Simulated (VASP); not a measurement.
# LaMg2 (Fd-3m) in VASP: further runs, part 2 of 2

VASP 6.6.1. The steps go on from the part before.

**4. Single point, PBEsol+D3(BJ)**

This run uses another cell than the first one, of 28.49 Å³/atom.

Input file INCAR:

```
SYSTEM = LaMg2
ALGO     = Normal         ! electronic algorithm
EDIFF    = 1E-6           ! SCF threshold, eV
ENCUT    = 600            ! plane-wave cutoff, eV
GGA      = PS             ! functional
GGA_COMPAT= .False.      
ISIF     = 2              ! what is computed and relaxed
ISMEAR   = 0              ! smearing method
IVDW     = 12             ! dispersion correction
LASPH    = .True.         ! aspherical terms in the spheres
LCHARG   = .False.        ! write CHGCAR
LMAXMIX  = 6              ! l up to which the mixer works
LREAL    = .False.        ! projectors in reciprocal space
LWAVE    = .False.        ! write WAVECAR
NBANDS   = 24             ! bands
NELM     = 200            ! most SCF steps
PREC     = Accurate       ! precision mode
SIGMA    = 0.1            ! smearing width, eV
```

Input file KPOINTS:

```
k-points
0
Gamma
  4 4 4
  0 0 0
```

Input file POSCAR:

```
LaMg2
1.0
    0.0000000000      4.4050000000      4.4050000000
    4.4050000000      0.0000000000      4.4050000000
    4.4050000000      4.4050000000      0.0000000000
La Mg
2 4
Direct
    0.7500000000      0.7500000000      0.7500000000
    0.5000000000      0.5000000000      0.5000000000
    0.1250000000      0.1250000000      0.1250000000
    0.6250000000      0.1250000000      0.1250000000
    0.1250000000      0.1250000000      0.6250000000
    0.1250000000      0.6250000000      0.1250000000
```

Potentials or basis: VASP PAW PBE potentials, release 64 (La, Mg).

On the command line:

```console
$ cat potpaw_PBE.64/La/POTCAR potpaw_PBE.64/Mg/POTCAR > POTCAR
$ mpirun -np 1 vasp_std > vasp.out
```

OUTCAR:

```text
SYSTEM = LaMg2
   EDIFF = 1E-6
   ENCUT = 600
   GGA = PS
   ISIF = 2
   ISMEAR = 0
   IVDW = 12
   LASPH = .True.
   LREAL = .False.
   NELM = 200
   PREC = Accurate
 IVDW          = 12

 ion  position               nearest neighbor table
   1  0.750  0.750  0.750-   4 3.65   5 3.65   6 3.65   3 3.65   4 3.65   6 3.65   3 3.65   4 3.65
                             5 3.65   3 3.65   5 3.65   6 3.65
   2  0.500  0.500  0.500-   3 3.65   4 3.65   5 3.65   6 3.65   4 3.65   5 3.65   3 3.65   4 3.65
                             6 3.65   5 3.65   6 3.65   3 3.65
   3  0.125  0.125  0.125-   4 3.11   5 3.11   6 3.11   5 3.11   6 3.11   4 3.11   2 3.65   1 3.65
                             2 3.65   1 3.65   2 3.65   1 3.65
   4  0.625  0.125  0.125-   3 3.11   5 3.11   6 3.11   3 3.11   5 3.11   6 3.11   1 3.65   2 3.65
                             1 3.65   2 3.65   1 3.65   2 3.65
   5  0.125  0.125  0.625-   3 3.11   3 3.11   4 3.11   6 3.11   6 3.11   4 3.11   1 3.65   2 3.65
                             2 3.65   1 3.65   2 3.65   1 3.65
   6  0.125  0.625  0.125-   3 3.11   5 3.11   3 3.11   4 3.11   5 3.11   4 3.11   1 3.65   2 3.65
                             2 3.65   1 3.65   2 3.65   1 3.65

  LATTYP: Found a face centered cubic cell.
 ALAT       =     8.8100000000

  Lattice vectors:

 A1 = (   0.0000000000,   4.4050000000,   4.4050000000)
 A2 = (   4.4050000000,   0.0000000000,   4.4050000000)
 A3 = (   4.4050000000,   4.4050000000,   0.0000000000)

Analysis of symmetry for initial positions (statically):
=====================================================================
 Subroutine PRICEL returns:
 Original cell was already a primitive cell.

 Routine SETGRP: Setting up the symmetry group for a
 face centered cubic supercell.

 Subroutine GETGRP returns: Found 48 space group operations
 (whereof 24 operations were pure point group operations)
 out of a pool of 48 trial point group operations.

The static configuration has the point symmetry T_d .
 The point group associated with its full space group is O_h .

Analysis of symmetry for dynamics (positions and initial velocities):
=====================================================================
 Subroutine PRICEL returns:
 Original cell was already a primitive cell.

 Routine SETGRP: Setting up the symmetry group for a
 face centered cubic supercell.

 Subroutine GETGRP returns: Found 48 space group operations
 (whereof 24 operations were pure point group operations)
 out of a pool of 48 trial point group operations.

The dynamic configuration has the point symmetry T_d .
 The point group associated with its full space group is O_h .

 Subroutine INISYM returns: Found 48 space group operations
 (whereof 24 operations are pure point group operations),
 and found     1 'primitive' translations

----------------------------------------------------------------------------------------

                                     Primitive cell

  volume of cell :     170.9495

  direct lattice vectors                    reciprocal lattice vectors
     0.000000000  4.405000000  4.405000000    -0.113507378  0.113507378  0.113507378
     4.405000000  0.000000000  4.405000000     0.113507378 -0.113507378  0.113507378
     4.405000000  4.405000000  0.000000000     0.113507378  0.113507378 -0.113507378

  length of vectors
     6.229610742  6.229610742  6.229610742     0.196600546  0.196600546  0.196600546

  position of ions in fractional coordinates (direct lattice)
     0.750000000  0.750000000  0.750000000
[... 50 lines left out ...]
 -0.250000  0.500000  0.250000      6.000000
   k-points           NKPTS =      8   k-points in BZ     NKDIM =      8   number of bands    NBANDS=     24
   number of dos      NEDOS =    301   number of ions     NIONS =      6
   total plane-waves  NPLWV = 125000
   dimension x,y,z NGX =    50 NGY =   50 NGZ =   50
   dimension x,y,z NGXF=   100 NGYF=  100 NGZF=  100
   ions per type =               2   4
   NGX,Y,Z   is equivalent  to a cutoff of  13.34, 13.34, 13.34 a.u.
   NGXF,Y,Z  is equivalent  to a cutoff of  26.69, 26.69, 26.69 a.u.
 SYSTEM =  LaMg2
   PREC   = accura    normal or accurate (medium, high low for compatibility)
   ISTART =      0    job   : 0-new  1-cont  2-samecut
   ICHARG =      2    charge: 1-file 2-atom 10-const
   ISPIN  =      1    spin polarized calculation?
   LNONCOLLINEAR =      F non collinear calculations
   LSORBIT =      F    spin-orbit coupling
   LASPH  =      T    aspherical Exc in radial PAW
   ENCUT  =  600.0 eV  44.10 Ry    6.64 a.u.  12.44 12.44 12.44*2*pi/ulx,y,z
   NELM   =    200;   NELMIN=  2; NELMDL= -5     # of ELM steps
   EDIFF  = 0.1E-05   stopping-criterion for ELM
   LREAL  =      F    real-space projection
   EDIFFG = 0.1E-04   stopping-criterion for IOM
   NSW    =      0    number of steps for IOM
   IBRION =     -1    ionic relax: 0-MD 1-quasi-New 2-CG
   NFREE  =      0    steps in history (QN), initial steepest desc. (CG)
   ISIF   =      2    stress and relaxation
   ISYM   =      2    0-nonsym 1-usesym 2-fastsym
   POTIM  = 0.5000    time-step for ionic-motion
   TEBEG  =    0.0;   TEEND  =   0.0 temperature during run
   PSTRESS=    0.0 pullay stress
   NELECT =      30.0000    total number of electrons
   NUPDOWN=      -1.0000    fix difference up-down
   EMIN   =  10.00;   EMAX   =-10.00  energy-range for DOS
   EFERMI =   0.00;   METHOD = LEGACY
   ISMEAR =     0;   SIGMA  =   0.10  broadening in eV -4-tet -1-fermi 0-gaus
   EFERMI_NEDOS =   21; number of points for ismear=-14 and -15
   IALGO  =     38    algorithm
   IMIX   =      4    mixing-type and parameters
     AMIX     =   0.40;   BMIX     =  1.00
     AMIX_MAG =   1.60;   BMIX_MAG =  1.00
  volume/ion in A,a.u.               =      28.49       192.27
  Fermi-wavevector in a.u.,A,eV,Ry     =   0.916557  1.732041 11.429930  0.840076
  Thomas-Fermi vector in A             =   2.041426
   LORBIT       =      0    0 simple, 1 ext, 2 COOP (PROOUT), +10 PAW based schemes
   GGA     = PS    functional components
   LHFCALC =     F    Hartree Fock is set to
   AEXX    =    0.0000 exact exchange contribution
   IVDW    =    12    specifies the selected vdW correction
   LEPSILON=     F    determine dielectric tensor
   LRPA    =     F    only Hartree local field effects (RPA)
 non-spin polarized calculation
 Gauss-broadening in eV      SIGMA  =   0.10
  energy-cutoff  :      600.00
  volume of cell :      170.95
 maximum number of plane-waves:      5769
 NGX is ok and might be reduce to    50
   NGX = 25   NGY = 25   NGZ = 25

 number of electron      30.0000000 magnetization

 Free energy of the ion-electron system (eV)
  ---------------------------------------------------
  ext. energy  EPLUGINS =         0.00000000
  ---------------------------------------------------
  free energy    TOTEN  =       -18.13954552 eV

  energy without entropy =      -18.09534712  energy(sigma->0) =      -18.11744632

 E-fermi :   4.5499     XC(G=0):  -8.9505

 val. band max:        4.4732172730   @ k =  -0.2500   0.2500   0.0000
 cond. band min:       4.5532453874   @ k =   0.2500   0.2500   0.0000
 fundamental gap:      0.0800281144
 Fermi energy:         4.5499341081

 k-point     1 :       0.0000    0.0000    0.0000
  band No.  band energies     occupation
      1     -28.4301      2.00000
      2     -28.3259      2.00000
      3     -12.2164      2.00000
      4     -12.2164      2.00000
      5     -12.2164      2.00000
      6     -11.9012      2.00000
[... 205 lines left out ...]
     23       6.2346      0.00000
     24       6.2420      0.00000

------------------------ aborting loop because EDIFF is reached ----------------------------------------

 Edisp (eV)   -2.00944

 E8    (eV) :    -1.4481

  FORCE on cell =-STRESS in cart. coord.  units (eV):
  Direction    XX          YY          ZZ          XY          YZ          ZX
  --------------------------------------------------------------------------------------
  -------------------------------------------------------------------------------------
  Total      -3.65498    -3.65498    -3.65498     0.00000     0.00000    -0.00000
  in kB     -34.25532   -34.25532   -34.25532     0.00000     0.00000    -0.00000
  external pressure =      -34.26 kB  Pullay stress =        0.00 kB

 VOLUME and BASIS-vectors are now :
 -----------------------------------------------------------------------------
  energy-cutoff  :      600.00
  volume of cell :      170.95
      direct lattice vectors                 reciprocal lattice vectors
     0.000000000  4.405000000  4.405000000    -0.113507378  0.113507378  0.113507378
     4.405000000  0.000000000  4.405000000     0.113507378 -0.113507378  0.113507378
     4.405000000  4.405000000  0.000000000     0.113507378  0.113507378 -0.113507378

 POSITION                                       TOTAL-FORCE (eV/Angst)
 -----------------------------------------------------------------------------------
      6.60750      6.60750      6.60750        -0.000000     -0.000000     -0.000000
      4.40500      4.40500      4.40500         0.000000      0.000000      0.000000
      1.10125      1.10125      1.10125        -0.000000     -0.000000     -0.000000
      1.10125      3.30375      3.30375        -0.000000     -0.000000     -0.000000
      3.30375      3.30375      1.10125        -0.000000     -0.000000     -0.000000
      3.30375      1.10125      3.30375        -0.000000     -0.000000     -0.000000
 -----------------------------------------------------------------------------------
    total drift:                               -0.000000     -0.000000     -0.000000

  FREE ENERGIE OF THE ION-ELECTRON SYSTEM (eV)
  ---------------------------------------------------
  free  energy   TOTEN  =       -20.1489833795 eV

  energy  without entropy=      -20.1047849851  energy(sigma->0) =      -20.12688418
```

It took 2.9 min on 1 thread of Intel Xeon 8481C, shared host; peak memory 0.36 GiB.

Results:

```
Free energy                : -20.1490 eV
Pressure                   : -3.4 GPa
Band gap on the k mesh     : zero (bands 15 and 16 overlap by 1.00 eV)
Dispersion energy per atom : -0.335 eV
```

Levels at points of the mesh, in eV from the Fermi level:
```
           k point  band 13  band 14  band 15  band 16  band 17  band 18
(0.00, 0.00, 0.00)    -0.86    -0.86    -0.86    -0.56    -0.56    -0.56
(0.50, 0.00, 0.00)    -0.96    -0.30    -0.30     0.06     0.63     0.63
(0.50, 0.50, 0.00)    -1.21    -1.21     0.39     0.39     0.63     0.63
```

Caveat: the cell stands under tension; the PAW data sets were made with another functional, which shifts forces and pressure a little; spin-orbit coupling is left out, which moves the levels of the heavy elements.

**5. Overview**

```csv
task,cell,k mesh,cutoff (eV),gap on the mesh (eV),pressure (GPa)
single point,"a = 6.024 Å, angles 60.0°, 6 atoms",8 × 8 × 8,520,none,0.0
relaxation of cell and atoms,"relaxed from a = 6.230 Å, angles 60.0°, 6 atoms",8 × 8 × 8,600,none,0.0
single point,"a = 6.230 Å, angles 60.0°, 6 atoms",4 × 4 × 4,600,none,-3.4
```

Alike in all rows: level PBEsol+D3(BJ); potentials or basis VASP PAW PBE potentials, release 64 (La, Mg); no spin polarisation; smearing gaussian 0.1 eV.

Caveats: the PAW data sets were made with another functional, which shifts forces and pressure a little; spin-orbit coupling is left out, which moves the levels of the heavy elements; the cell stands under tension (at least some runs).

Absolute energies hang on the potentials; compare differences alone.

The gap in the log of VASP goes by the Fermi energy; the results here count the filled bands.